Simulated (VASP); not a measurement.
# CaMg (Pmma) in VASP: a series of runs, part 2 of 2

VASP 6.6.1.

### Step 3. Single point, PBEsol

This run uses another cell than the first one, of 30.67 Å³/atom.

The input, INCAR:

```
SYSTEM = CaMg
PREC     = Accurate       ! precision mode
ENCUT    = 520            ! plane-wave cutoff, eV
EDIFF    = 1E-7           ! SCF threshold, eV
ISMEAR   = 1              ! smearing method
SIGMA    = 0.1            ! smearing width, eV
LREAL    = .FALSE.        ! projectors in reciprocal space
LASPH    = .TRUE.         ! aspherical terms in the spheres
NELM     = 60             ! most SCF steps
ALGO     = Normal         ! electronic algorithm
ISIF     = 2              ! what is computed and relaxed
LWAVE    = .FALSE.        ! write WAVECAR
LCHARG   = .FALSE.        ! write CHGCAR
GGA      = PS             ! functional
NBANDS   = 20             ! bands
```

The input, KPOINTS:

```
Automatic mesh
0
G
  4 6 4
  0 0 0
```

The input, POSCAR:

```
CaMg
1.0
    5.6245749623      0.0000000000      0.0000000000
    0.0000000000      3.8636037772      0.0000000000
    0.0000000000      0.0000000000      5.6460498572
Ca Mg
2 2
Direct
    0.7500000000      0.5000000000      0.7454300000
    0.2500000000      0.5000000000      0.2545700000
    0.7500000000      0.0000000000      0.2422900000
    0.2500000000      0.0000000000      0.7577100000
```

Potentials or basis: VASP PAW PBE potentials, release 64 (Ca_sv, Mg).

Launch:

```sh
$ cat potpaw_PBE.64/Ca_sv/POTCAR potpaw_PBE.64/Mg/POTCAR > POTCAR
$ mpirun -np 1 vasp_std > vasp.out
```

OUTCAR:

```text
SYSTEM = CaMg
   PREC = Accurate
   ENCUT = 520
   EDIFF = 1E-7
   ISMEAR = 1
   LREAL = .FALSE.
   LASPH = .TRUE.
   NELM = 60
   ISIF = 2
   GGA = PS

 ion  position               nearest neighbor table
   1  0.750  0.500  0.745-   3 3.41   3 3.41   4 3.41   4 3.41   4 3.41   4 3.41
   2  0.250  0.500  0.255-   4 3.41   4 3.41   3 3.41   3 3.41   3 3.41   3 3.41
   3  0.750  0.000  0.242-   1 3.41   1 3.41   2 3.41   2 3.41   2 3.41   2 3.41
   4  0.250  0.000  0.758-   2 3.41   2 3.41   1 3.41   1 3.41   1 3.41   1 3.41

  LATTYP: Found a simple orthorhombic cell.
 ALAT       =     3.8636037772
 B/A-ratio  =     1.4557846215
 C/A-ratio  =     1.4613428764

  Lattice vectors:

 A1 = (   0.0000000000,  -3.8636037772,   0.0000000000)
 A2 = (   5.6245749623,   0.0000000000,   0.0000000000)
 A3 = (   0.0000000000,   0.0000000000,   5.6460498572)

Analysis of symmetry for initial positions (statically):
=====================================================================
 Subroutine PRICEL returns:
 Original cell was already a primitive cell.

 Routine SETGRP: Setting up the symmetry group for a
 simple orthorhombic supercell.

[... 167 lines left out ...]
  ext. energy  EPLUGINS =         0.00000000
  ---------------------------------------------------
  free energy    TOTEN  =        -8.03553456 eV

  energy without entropy =       -8.03459127  energy(sigma->0) =       -8.03522013

 E-fermi :   2.1632     XC(G=0):  -8.2875

 val. band max:        2.1492457754   @ k =   0.0000   0.3333   0.5000
 cond. band min:       2.1797828688   @ k =   0.0000   0.3333   0.2500
 fundamental gap:      0.0305370934
 Fermi energy:         2.1631795143

 k-point     1 :       0.0000    0.0000    0.0000
  band No.  band energies     occupation
      1     -39.0954      2.00000
      2     -39.0878      2.00000
      3     -20.2155      2.00000
      4     -20.2152      2.00000
      5     -20.1555      2.00000
      6     -20.1549      2.00000
[... 541 lines left out ...]
     19       5.0152      0.00000
     20       5.0152      0.00000

 [... further k-points ...]
[... 5 lines left out ...]
  --------------------------------------------------------------------------------------
  -------------------------------------------------------------------------------------
  Total       -0.1955079     -0.3192800     -0.3792740      0.0000000      0.0000000      0.0000000
  in kB       -2.5529825     -4.1692244     -4.9526391      0.0000000      0.0000000      0.0000000
  external PRESSURE =      -3.8916153 kB  Pullay stress =       0.0000000 kB

 VOLUME and BASIS-vectors are now :
 -----------------------------------------------------------------------------
  energy-cutoff  :      520.00
  volume of cell :      122.70
      direct lattice vectors                 reciprocal lattice vectors
     5.624574962  0.000000000  0.000000000     0.177791212  0.000000000  0.000000000
     0.000000000  3.863603777  0.000000000     0.000000000  0.258825712  0.000000000
     0.000000000  0.000000000  5.646049857     0.000000000  0.000000000  0.177114979

 POSITION                                       TOTAL-FORCE (eV/Angst)
 -----------------------------------------------------------------------------------
      4.21843      1.93180      4.20873         0.000000      0.000000     -0.005961
      1.40614      1.93180      1.43731         0.000000      0.000000      0.005961
      4.21843      0.00000      1.36798         0.000000      0.000000      0.016739
      1.40614      0.00000      4.27807         0.000000      0.000000     -0.016739
 -----------------------------------------------------------------------------------
    total drift:                                0.000000      0.000000      0.000000

  FREE ENERGIE OF THE ION-ELECTRON SYSTEM (eV)
  ---------------------------------------------------
  free  energy   TOTEN  =        -8.0355345649 eV

  energy  without entropy=       -8.0345912715  energy(sigma->0) =       -8.03522013
```

OSZICAR:

```text
N       E                     dE             d eps       ncg     rms          rms(c)
DAV:   1     0.180079181488E+03    0.18008E+03   -0.11119E+04  1440   0.104E+03
DAV:   2     0.278223115528E+01   -0.17730E+03   -0.17478E+03  1580   0.294E+02
DAV:   3    -0.755601174721E+01   -0.10338E+02   -0.10162E+02  2708   0.510E+01
DAV:   4    -0.810522663229E+01   -0.54921E+00   -0.54798E+00  1968   0.117E+01
DAV:   5    -0.813693772753E+01   -0.31711E-01   -0.31705E-01  2236   0.192E+00    0.378E+00
DAV:   6    -0.806069110105E+01    0.76247E-01   -0.12733E-01  1868   0.213E+00    0.234E+00
DAV:   7    -0.803826077889E+01    0.22430E-01   -0.13179E-01  1888   0.232E+00    0.254E-01
DAV:   8    -0.803554471180E+01    0.27161E-02   -0.11800E-02  1776   0.785E-01    0.382E-02
DAV:   9    -0.803555196244E+01   -0.72506E-05   -0.84191E-04  2348   0.142E-01    0.244E-02
DAV:  10    -0.803553610599E+01    0.15856E-04   -0.13271E-04  1820   0.889E-02    0.514E-03
DAV:  11    -0.803553438180E+01    0.17242E-05   -0.69513E-06  2164   0.196E-02    0.295E-03
DAV:  12    -0.803553451140E+01   -0.12959E-06   -0.31798E-07  1644   0.401E-03    0.601E-04
DAV:  13    -0.803553456486E+01   -0.53466E-07   -0.10592E-07  1304   0.186E-03
   1 F= -.80355346E+01 E0= -.80352201E+01  d E =-.943293E-03
```

stdout:

```text
POSCAR found type information on POSCAR CaMg
 POSCAR found :  2 types and       4 ions
 scaLAPACK will be used
 -----------------------------------------------------------------------------
|                                                                             |
|                                                                             |
|     You enforced a specific xc type in the INCAR file but a different       |
|     I HOPE YOU KNOW WHAT YOU ARE DOING!                                     |
|                                                                             |
 -----------------------------------------------------------------------------

 LDA part: xc-table for (Slater+PW92), standard interpolation
 POSCAR, INCAR and KPOINTS ok, starting setup
 FFT: planning ... GRIDC
 FFT: planning ... GRID_SOFT
 FFT: planning ... GRID
 WAVECAR not read
 entering main loop
```

It took 63 s on 1 thread of Intel Xeon Platinum 8259CL at 2.50GHz (Skylake/Cascade Lake), shared host; peak memory 0.26 GiB.

Results:

```yaml
Free_energy: -8.0355 eV
Pressure: -0.4 GPa
Largest_force: 0.017 eV/Å
Band_gap_on_the_k_mesh: zero (bands 12 and 13 overlap by 0.61 eV)
```

Forces in eV/Å, atoms in the order of the input:
```
Ca   0.000  0.000 -0.006
Ca   0.000  0.000  0.006
Mg   0.000  0.000  0.017
Mg   0.000  0.000 -0.017
```

Caveat: the PAW data sets were made with another functional, which shifts forces and pressure a little.

### Step 4. Single point, PBEsol

This run uses another cell than the first one, of 31.61 Å³/atom.

The input, INCAR:

```
PREC = Accurate
ENCUT = 520
EDIFF = 1E-6
ISMEAR = 1
SIGMA = 0.1
LREAL = False
LASPH = True
NELM = 100
ALGO = Normal
ISIF = 2
LWAVE = False
LCHARG = False
GGA = PS
NBANDS = 20
```

The input, KPOINTS:

```
Automatic mesh
0
Gamma
  4 6 4
```

The input, POSCAR:

```
CaMg
1.0
    5.6813926963      0.0000000000      0.0000000000
    0.0000000000      3.9026327195      0.0000000000
    0.0000000000      0.0000000000      5.7030845241
Ca Mg
2 2
Direct
    0.7500000000      0.5000000000      0.7454300000
    0.2500000000      0.5000000000      0.2545700000
    0.7500000000      0.0000000000      0.2422900000
    0.2500000000      0.0000000000      0.7577100000
```

Potentials or basis: VASP PAW PBE potentials, release 64 (Ca_sv, Mg).

Launch:

```sh
$ cat potpaw_PBE.64/Ca_sv/POTCAR potpaw_PBE.64/Mg/POTCAR > POTCAR
$ mpirun -np 1 vasp_std > vasp.out
```

OUTCAR:

```text
PREC = Accurate
   ENCUT = 520
   EDIFF = 1E-6
   ISMEAR = 1
   LREAL = False
   LASPH = True
   NELM = 100
   ISIF = 2
   GGA = PS

 ion  position               nearest neighbor table
   1  0.750  0.500  0.745-
   2  0.250  0.500  0.255-
   3  0.750  0.000  0.242-
   4  0.250  0.000  0.758-

  LATTYP: Found a simple orthorhombic cell.
 ALAT       =     3.9026327195
 B/A-ratio  =     1.4557846215
 C/A-ratio  =     1.4613428765

  Lattice vectors:

 A1 = (   0.0000000000,  -3.9026327195,   0.0000000000)
 A2 = (   5.6813926963,   0.0000000000,   0.0000000000)
 A3 = (   0.0000000000,   0.0000000000,   5.7030845241)

Analysis of symmetry for initial positions (statically):
=====================================================================
 Subroutine PRICEL returns:
 Original cell was already a primitive cell.

 Routine SETGRP: Setting up the symmetry group for a
 simple orthorhombic supercell.

[... 161 lines left out ...]

 number of electron      24.0000001 magnetization

 Free energy of the ion-electron system (eV)
  ---------------------------------------------------
  ext. energy  EPLUGINS =         0.00000000
  ---------------------------------------------------
  free energy    TOTEN  =        -8.01837978 eV

  energy without entropy =       -8.01845979  energy(sigma->0) =       -8.01840645

 E-fermi :   2.0453     XC(G=0):  -8.1898

 val. band max:        2.0211835894   @ k =   0.0000   0.3333   0.5000
 cond. band min:       2.0668259737   @ k =   0.2500   0.3333   0.0000
 fundamental gap:      0.0456423844
 Fermi energy:         2.0453364204

 k-point     1 :       0.0000    0.0000    0.0000
  band No.  band energies     occupation
      1     -39.3044      2.00000
      2     -39.2977      2.00000
      3     -20.4150      2.00000
      4     -20.4146      2.00000
      5     -20.3616      2.00000
      6     -20.3610      2.00000
[... 541 lines left out ...]
     19       4.8399      0.00000
     20       4.8399      0.00000

 [... further k-points ...]
[... 5 lines left out ...]
  --------------------------------------------------------------------------------------
  -------------------------------------------------------------------------------------
  Total       -0.7782681     -0.8858167     -0.9534415      0.0000000      0.0000000     -0.0000000
  in kB       -9.8609213    -11.2235993    -12.0804289      0.0000000      0.0000000     -0.0000000
  external PRESSURE =     -11.0549831 kB  Pullay stress =       0.0000000 kB

 VOLUME and BASIS-vectors are now :
 -----------------------------------------------------------------------------
  energy-cutoff  :      520.00
  volume of cell :      126.45
      direct lattice vectors                 reciprocal lattice vectors
     5.681392696  0.000000000  0.000000000     0.176013181  0.000000000  0.000000000
     0.000000000  3.902632720  0.000000000     0.000000000  0.256237282  0.000000000
     0.000000000  0.000000000  5.703084524     0.000000000  0.000000000  0.175343710

 POSITION                                       TOTAL-FORCE (eV/Angst)
 -----------------------------------------------------------------------------------
      4.26104      1.95132      4.25125         0.000000     -0.000000     -0.004576
      1.42035      1.95132      1.45183         0.000000      0.000000      0.004576
      4.26104      0.00000      1.38180         0.000000     -0.000000      0.016358
      1.42035      0.00000      4.32128        -0.000000     -0.000000     -0.016358
 -----------------------------------------------------------------------------------
    total drift:                                0.000000      0.000000      0.000000

  FREE ENERGIE OF THE ION-ELECTRON SYSTEM (eV)
  ---------------------------------------------------
  free  energy   TOTEN  =        -8.0183797791 eV

  energy  without entropy=       -8.0184597943  energy(sigma->0) =       -8.01840645
```

OSZICAR:

```text
N       E                     dE             d eps       ncg     rms          rms(c)
DAV:   1     0.178090740038E+03    0.17809E+03   -0.11089E+04  1448   0.102E+03
DAV:   2     0.243367338753E+01   -0.17566E+03   -0.17321E+03  1596   0.291E+02
DAV:   3    -0.761283703131E+01   -0.10047E+02   -0.99296E+01  2720   0.500E+01
DAV:   4    -0.808643202793E+01   -0.47359E+00   -0.47284E+00  2032   0.113E+01
DAV:   5    -0.811368271357E+01   -0.27251E-01   -0.27242E-01  2256   0.173E+00    0.381E+00
DAV:   6    -0.804182594683E+01    0.71857E-01   -0.12233E-01  1876   0.208E+00    0.236E+00
DAV:   7    -0.802115107740E+01    0.20675E-01   -0.13260E-01  1908   0.232E+00    0.247E-01
DAV:   8    -0.801839915078E+01    0.27519E-02   -0.12113E-02  1784   0.779E-01    0.381E-02
DAV:   9    -0.801839607109E+01    0.30797E-05   -0.87950E-04  2360   0.144E-01    0.304E-02
DAV:  10    -0.801838115375E+01    0.14917E-04   -0.12654E-04  1820   0.887E-02    0.493E-03
DAV:  11    -0.801837969107E+01    0.14627E-05   -0.66873E-06  2084   0.166E-02    0.339E-03
DAV:  12    -0.801837977906E+01   -0.87985E-07   -0.40093E-07  1116   0.466E-03
   1 F= -.80183798E+01 E0= -.80184065E+01  d E =0.800152E-04
```

It took 58 s on 1 thread of Intel Xeon Platinum 8259CL at 2.50GHz (Skylake/Cascade Lake), shared host; peak memory 0.26 GiB.

What came out:

```yaml
Free_energy: -8.0184 eV
Pressure: -1.1 GPa
Largest_force: 0.016 eV/Å
Band_gap_on_the_k_mesh: zero (bands 12 and 13 overlap by 0.59 eV)
```

Forces on the atoms (eV/Å):
```
Ca   0.000  0.000 -0.005
Ca   0.000  0.000  0.005
Mg   0.000  0.000  0.016
Mg   0.000  0.000 -0.016
```

Levels at points of the mesh, in eV from the Fermi level:
```tsv
k point	band 9	band 10	band 11	band 12	band 13	band 14	band 15	band 16
(0.00, 0.00, 0.00)	-5.09	-1.92	-0.39	-0.37	0.23	1.00	1.06	2.97
(0.50, 0.00, 0.00)	-3.88	-3.88	0.14	0.14	0.15	0.15	2.11	2.11
(0.00, 0.50, 0.00)	-2.79	-2.35	-0.27	-0.26	-0.26	1.37	1.82	2.19
(0.50, 0.50, 0.00)	-2.02	-2.02	-1.16	-1.16	0.63	0.63	2.03	2.03
(0.00, 0.00, 0.50)	-3.92	-3.86	0.12	0.16	0.16	0.21	2.06	2.13
(0.50, 0.00, 0.50)	-2.96	-2.96	-2.44	-2.44	1.75	1.75	2.19	2.19
(0.00, 0.50, 0.50)	-2.07	-1.97	-1.19	-1.14	0.64	0.64	2.04	2.07
(0.50, 0.50, 0.50)	-1.78	-1.78	-0.30	-0.30	-0.24	-0.24	0.35	0.35
```

Caveat: the PAW data sets were made with another functional, which shifts forces and pressure a little.

### Step 5. The runs side by side

```tsv
cell	gap on the mesh (eV)	pressure (GPa)	largest force (eV/Å)
a = 5.567, b = 3.824, c = 5.588 Å, 4 atoms	none	0.4	0.02
a = 5.625, b = 3.864, c = 5.646 Å, 4 atoms	none	-0.4	0.02
a = 5.681, b = 3.903, c = 5.703 Å, 4 atoms	none	-1.1	0.02
```

Alike in all rows: task single point; level PBEsol; potentials or basis VASP PAW PBE potentials, release 64 (Ca_sv, Mg); no spin polarisation; k mesh 4 × 6 × 4; cutoff (eV) 520; smearing methfessel-paxton 0.1 eV.

Caveats: the PAW data sets were made with another functional, which shifts forces and pressure a little.

Absolute energies hang on the potentials; compare differences alone.
